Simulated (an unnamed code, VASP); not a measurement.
# ZrS2: VASP beside the unnamed code, part 3 of 3

One calculation is typed for both programs; each brings its own data sets. How far apart do they land? The cell is taken from a series of runs on this material, whose earlier steps may have relaxed, scaled, displaced or heated it; both programs get it as it stands.

VASP 6.6.1 and the unnamed code.

So far: Starting point; the unnamed code: zone-centre phonons, LDA; VASP: zone-centre phonons, LDA.

**3. VASP: zone-centre phonons, LDA (continued)**

Level of this step: LDA; plane waves and PAW (Zr_sv, S) (VASP).

Numbers of over 12 decimals in the logs are rounded to 6 here.

OUTCAR, selected parts (step 3):

```text
ion  position               nearest neighbor table
   1  0.000  0.000  0.000-   2 2.53   3 2.53   3 2.53   2 2.53   2 2.53   3 2.53
   2  0.667  0.333  0.743-   1 2.53   1 2.53   1 2.53
   3  0.333  0.667  0.257-   1 2.53   1 2.53   1 2.53

  LATTYP: Found a hexagonal cell.
 ALAT       =     3.5959564154
 C/A-ratio  =     1.5718844775

 Subroutine GETGRP returns: Found 12 space group operations
 (whereof 12 operations were pure point group operations)

The static configuration has the point symmetry D_3d.

 Found     62 irreducible k-points:

   k-points           NKPTS =     62   k-points in BZ     NKDIM =     62   number of bands    NBANDS=     18

   dimension x,y,z NGX =    28 NGY =   28 NGZ =   42
   dimension x,y,z NGXF=    56 NGYF=   56 NGZF=   84

   ENCUT  =  500.0 eV  36.75 Ry    6.06 a.u.   6.56  6.56 10.31*2*pi/ulx,y,z

   NELECT =      24.0000    total number of electrons

 k-points in reciprocal lattice and weights: Automatic mesh
   0.00000000  0.00000000  0.00000000       0.002
   0.11111111  0.00000000  0.00000000       0.012
   0.22222222  0.00000000  0.00000000       0.012
   0.33333333  0.00000000  0.00000000       0.012
   0.44444444  0.00000000  0.00000000       0.012
   0.11111111  0.11111111  0.00000000       0.012
   0.22222222  0.11111111  0.00000000       0.025
   0.33333333  0.11111111  0.00000000       0.025
   0.44444444  0.11111111  0.00000000       0.012
[...]
0.33333333  0.22222222  0.50000000       0.025
   0.33333333  0.33333333  0.50000000       0.004

 average (electrostatic) potential at core
       1 -78.0937       2 -85.6943       3 -85.6943

  Total        0.0072936      0.0072936      0.0082038      0.0000000      0.0000000     -0.0000000
  in kB        0.1846109      0.1846109      0.2076484      0.0000000      0.0000000     -0.0000000
  external PRESSURE =       0.1922900 kB  Pullay stress =       0.0000000 kB

  energy-cutoff  :      500.00
  volume of cell :       63.30
      direct lattice vectors                 reciprocal lattice vectors
     3.595956415  0.000000000  0.000000000     0.278090134  0.160555413  0.000000000
    -1.797978207  3.114189607  0.000000000     0.000000000  0.321110827  0.000000000
     0.000000000  0.000000000  5.652428071     0.000000000  0.000000000  0.176915122

 POSITION                                       TOTAL-FORCE (eV/Angst)
 -----------------------------------------------------------------------------------
      0.00000      0.00000      0.00000         0.000000      0.000000      0.000000
      1.79798      1.03806      4.20042         0.000000     -0.000000     -0.010321
      0.00000      2.07613      1.45200        -0.000000      0.000000      0.010321
 -----------------------------------------------------------------------------------
    total drift:                               -0.000000      0.000000      0.000000

 MACROSCOPIC STATIC DIELECTRIC TENSOR (including local field effects in DFT)
 ------------------------------------------------------
          14.022263     0.000000    -0.000000
           0.000000    14.022263    -0.000000
           0.000000    -0.000000     7.511906
 ------------------------------------------------------

 PIEZOELECTRIC TENSOR (including local field effects)  for field in x, y, z        (C/m^2)
          XX          YY          ZZ          XY          YZ          ZX
  --------------------------------------------------------------------------------
  x     0.00000     0.00000     0.00000     0.00000     0.00000     0.00000
  y     0.00000     0.00000     0.00000     0.00000     0.00000     0.00000
  z     0.00000     0.00000     0.00000     0.00000     0.00000     0.00000

 BORN EFFECTIVE CHARGES (including local field effects) (in |e|, cummulative output)
 ---------------------------------------------------------------------------------
 ion    1
    1     7.26191     0.00000     0.00000
    2     0.00000     7.26191     0.00000
    3    -0.00000     0.00000     2.23891
 ion    2
    1    -3.63095    -0.00000    -0.00000
    2    -0.00000    -3.63095     0.00000
    3     0.00000     0.00000    -1.11946
 ion    3
    1    -3.63095    -0.00000    -0.00000
    2    -0.00000    -3.63095     0.00000
    3     0.00000     0.00000    -1.11946

 Eigenvectors and eigenvalues of the dynamical matrix
 ----------------------------------------------------

   1 f  =    9.802646 THz    61.591840 2PiTHz  326.981069 cm-1    40.540468 meV
             X         Y         Z           dx          dy          dz
      0.000000  0.000000  0.000000    -0.000000    0.000000   -0.642401
      1.797978  1.038063  4.200424    -0.000000    0.000000    0.541904
      0.000000  2.076126  1.452005     0.000000   -0.000000    0.541904

   2 f  =    9.633899 THz    60.531575 2PiTHz  321.352295 cm-1    39.842589 meV
             X         Y         Z           dx          dy          dz
      0.000000  0.000000  0.000000    -0.000000   -0.000000   -0.000000
      1.797978  1.038063  4.200424    -0.000000   -0.000000    0.707107
      0.000000  2.076126  1.452005     0.000000    0.000000   -0.707107

   3 f  =    7.654900 THz    48.097155 2PiTHz  255.339980 cm-1    31.658108 meV
             X         Y         Z           dx          dy          dz
      0.000000  0.000000  0.000000     0.000000    0.000000    0.000000
      1.797978  1.038063  4.200424    -0.368559   -0.603460    0.000000
      0.000000  2.076126  1.452005     0.368559    0.603460    0.000000

   4 f  =    7.654900 THz    48.097155 2PiTHz  255.339980 cm-1    31.658108 meV
             X         Y         Z           dx          dy          dz
      0.000000  0.000000  0.000000    -0.000000   -0.000000    0.000000
      1.797978  1.038063  4.200424     0.603460   -0.368559    0.000000
      0.000000  2.076126  1.452005    -0.603460    0.368559    0.000000

   5 f  =    4.959844 THz    31.163621 2PiTHz  165.442598 cm-1    20.512259 meV
             X         Y         Z           dx          dy          dz
      0.000000  0.000000  0.000000    -0.337767   -0.553043    0.000000
      1.797978  1.038063  4.200424     0.280700    0.459604    0.000000
      0.000000  2.076126  1.452005     0.280700    0.459604    0.000000

   6 f  =    4.959844 THz    31.163621 2PiTHz  165.442598 cm-1    20.512259 meV
             X         Y         Z           dx          dy          dz
      0.000000  0.000000  0.000000     0.553043   -0.337767    0.000000
      1.797978  1.038063  4.200424    -0.459604    0.280700    0.000000
      0.000000  2.076126  1.452005    -0.459604    0.280700    0.000000

   7 f/i=    0.001267 THz     0.007962 2PiTHz    0.042267 cm-1     0.005240 meV
             X         Y         Z           dx          dy          dz
      0.000000  0.000000  0.000000    -0.000000   -0.000000   -0.766368
      1.797978  1.038063  4.200424    -0.000000   -0.000000   -0.454246
      0.000000  2.076126  1.452005    -0.000000   -0.000000   -0.454246

   8 f/i=    0.035901 THz     0.225574 2PiTHz    1.197533 cm-1     0.148475 meV
             X         Y         Z           dx          dy          dz
      0.000000  0.000000  0.000000    -0.648709    0.399042   -0.000000
      1.797978  1.038063  4.200424    -0.390296    0.240084   -0.000000
      0.000000  2.076126  1.452005    -0.390296    0.240084   -0.000000

   9 f/i=    0.035901 THz     0.225574 2PiTHz    1.197533 cm-1     0.148475 meV
             X         Y         Z           dx          dy          dz
      0.000000  0.000000  0.000000    -0.399042   -0.648709    0.000000
      1.797978  1.038063  4.200424    -0.240084   -0.390296    0.000000
      0.000000  2.076126  1.452005    -0.240084   -0.390296    0.000000

 MACROSCOPIC STATIC DIELECTRIC TENSOR IONIC CONTRIBUTION
 ------------------------------------------------------
          39.476062     0.000000    -0.000000
           0.000000    39.476062     0.000000
          -0.000000     0.000000     0.967970
 ------------------------------------------------------

 ELASTIC MODULI CONTR FROM IONIC RELAXATION (kBar)
 Direction    XX          YY          ZZ          XY          YZ          ZX
 --------------------------------------------------------------------------------
 XX        -547.4638   -333.0181   -664.8009     -0.0000    296.3907      0.0000
 YY        -333.0181   -547.4638   -664.8009     -0.0000   -296.3907     -0.0000
 ZZ        -664.8009   -664.8009  -1003.9052     -0.0000      0.0000     -0.0000
 XY          -0.0000     -0.0000     -0.0000   -107.2229     -0.0000    267.6633
 YZ         296.3907   -296.3907      0.0000     -0.0000   -819.2976     -0.0000
 ZX           0.0000     -0.0000     -0.0000    267.6633     -0.0000   -668.1750
 --------------------------------------------------------------------------------

 PIEZOELECTRIC TENSOR IONIC CONTR  for field in x, y, z        (C/m^2)
          XX          YY          ZZ          XY          YZ          ZX
  --------------------------------------------------------------------------------
  x     0.00000    -0.00000     0.00000    -0.00000    -0.00000     0.00000
  y    -0.00000     0.00000    -0.00000     0.00000     0.00000    -0.00000
  z    -0.00000    -0.00000    -0.00000     0.00000     0.00000    -0.00000
```

The dielectric response converges more slowly with the mesh than energies do, so tensor and charges may still move on a finer one.

**4. Side by side**

Known differences besides the potentials themselves: the two LDA forms differ slightly; fixed occupations in the unnamed code, narrow Gaussian smearing in VASP; VASP's response is taken on the typed mesh, the unnamed code refines its own for the field response alone; the cutoff is 420 eV in the unnamed code and 500 eV in VASP; VASP's log shows a relativistic correction to its local exchange, the unnamed code's none. Total energies have different zeros and are not compared.

The two programs side by side:

```
                                     quantity  unnamed  VASP  difference
                                        ε∞ xx   13.15  14.02     -6.23 %
                                        ε∞ yy   13.15  14.02     -6.23 %
                                        ε∞ zz    7.50   7.51     -0.16 %
Born charge of Zr1 (mean of the diagonal) (e)    5.43   5.59       -0.15
 Born charge of S2 (mean of the diagonal) (e)   -2.72  -2.79       +0.08
                   optical mode 1 to 2 (cm⁻¹)   163.4  165.4     -1.22 %
                   optical mode 3 to 4 (cm⁻¹)   254.9  255.3     -0.18 %
                        optical mode 5 (cm⁻¹)   320.8  321.4     -0.17 %
                        optical mode 6 (cm⁻¹)   326.0  327.0     -0.29 %
```

Modes are paired by rising frequency, not by their patterns, so a pair may set unlike modes beside each other; they are those without the splitting of longitudinal modes.

**5. Summary of results**

| Property | Result |
| --- | --- |
| r.m.s. difference of the optical zone-centre modes, each program's sorted by frequency (zone-centre phonons, LDA) | 1.3 cm⁻¹ |
| difference in ε∞ xx (zone-centre phonons, LDA) | -6.2 % |

In words: The r.m.s. difference of the optical zone-centre modes, each program's sorted by frequency is 1.3 cm⁻¹ (zone-centre phonons, LDA). Among the rows given in per cent, the largest difference of the zone-centre phonons, LDA pair is in ε∞ xx, -6.2 %. Such differences can come from data sets, numerical settings and the points named under the comparisons, not from the functional's error against experiment.

What the underlying runs cost (LDA, ZrS2, 3 atoms, k-mesh 9×9×6), on shared hosts:

| program | run | cutoff | hardware | wall time |
| --- | --- | --- | --- | --- |
| VASP | DFPT phonons and dielectric response | 500 eV | 2 MPI ranks of AMD EPYC 7B13 (Zen 3) | not given |
| unnamed code | DFPT phonons | 420 eV | 4 threads of Arm Neoverse V2 | 56 s |

[Lines on the potential files, build, host, timing and source positions are cut from VASP's logs without a mark.]

[Logs are printed without paths, hosts, clocks, repeated set-up lines and the standing remarks that a program may print on its own settings, such as how far it seeks lower states.]

[Hosts, paths, dates, database ids (printed as entryN), source tags and the programs' standing remarks are cut or masked in the printed files.]

[VASP runs that did not converge can be left out without a line of their own.]
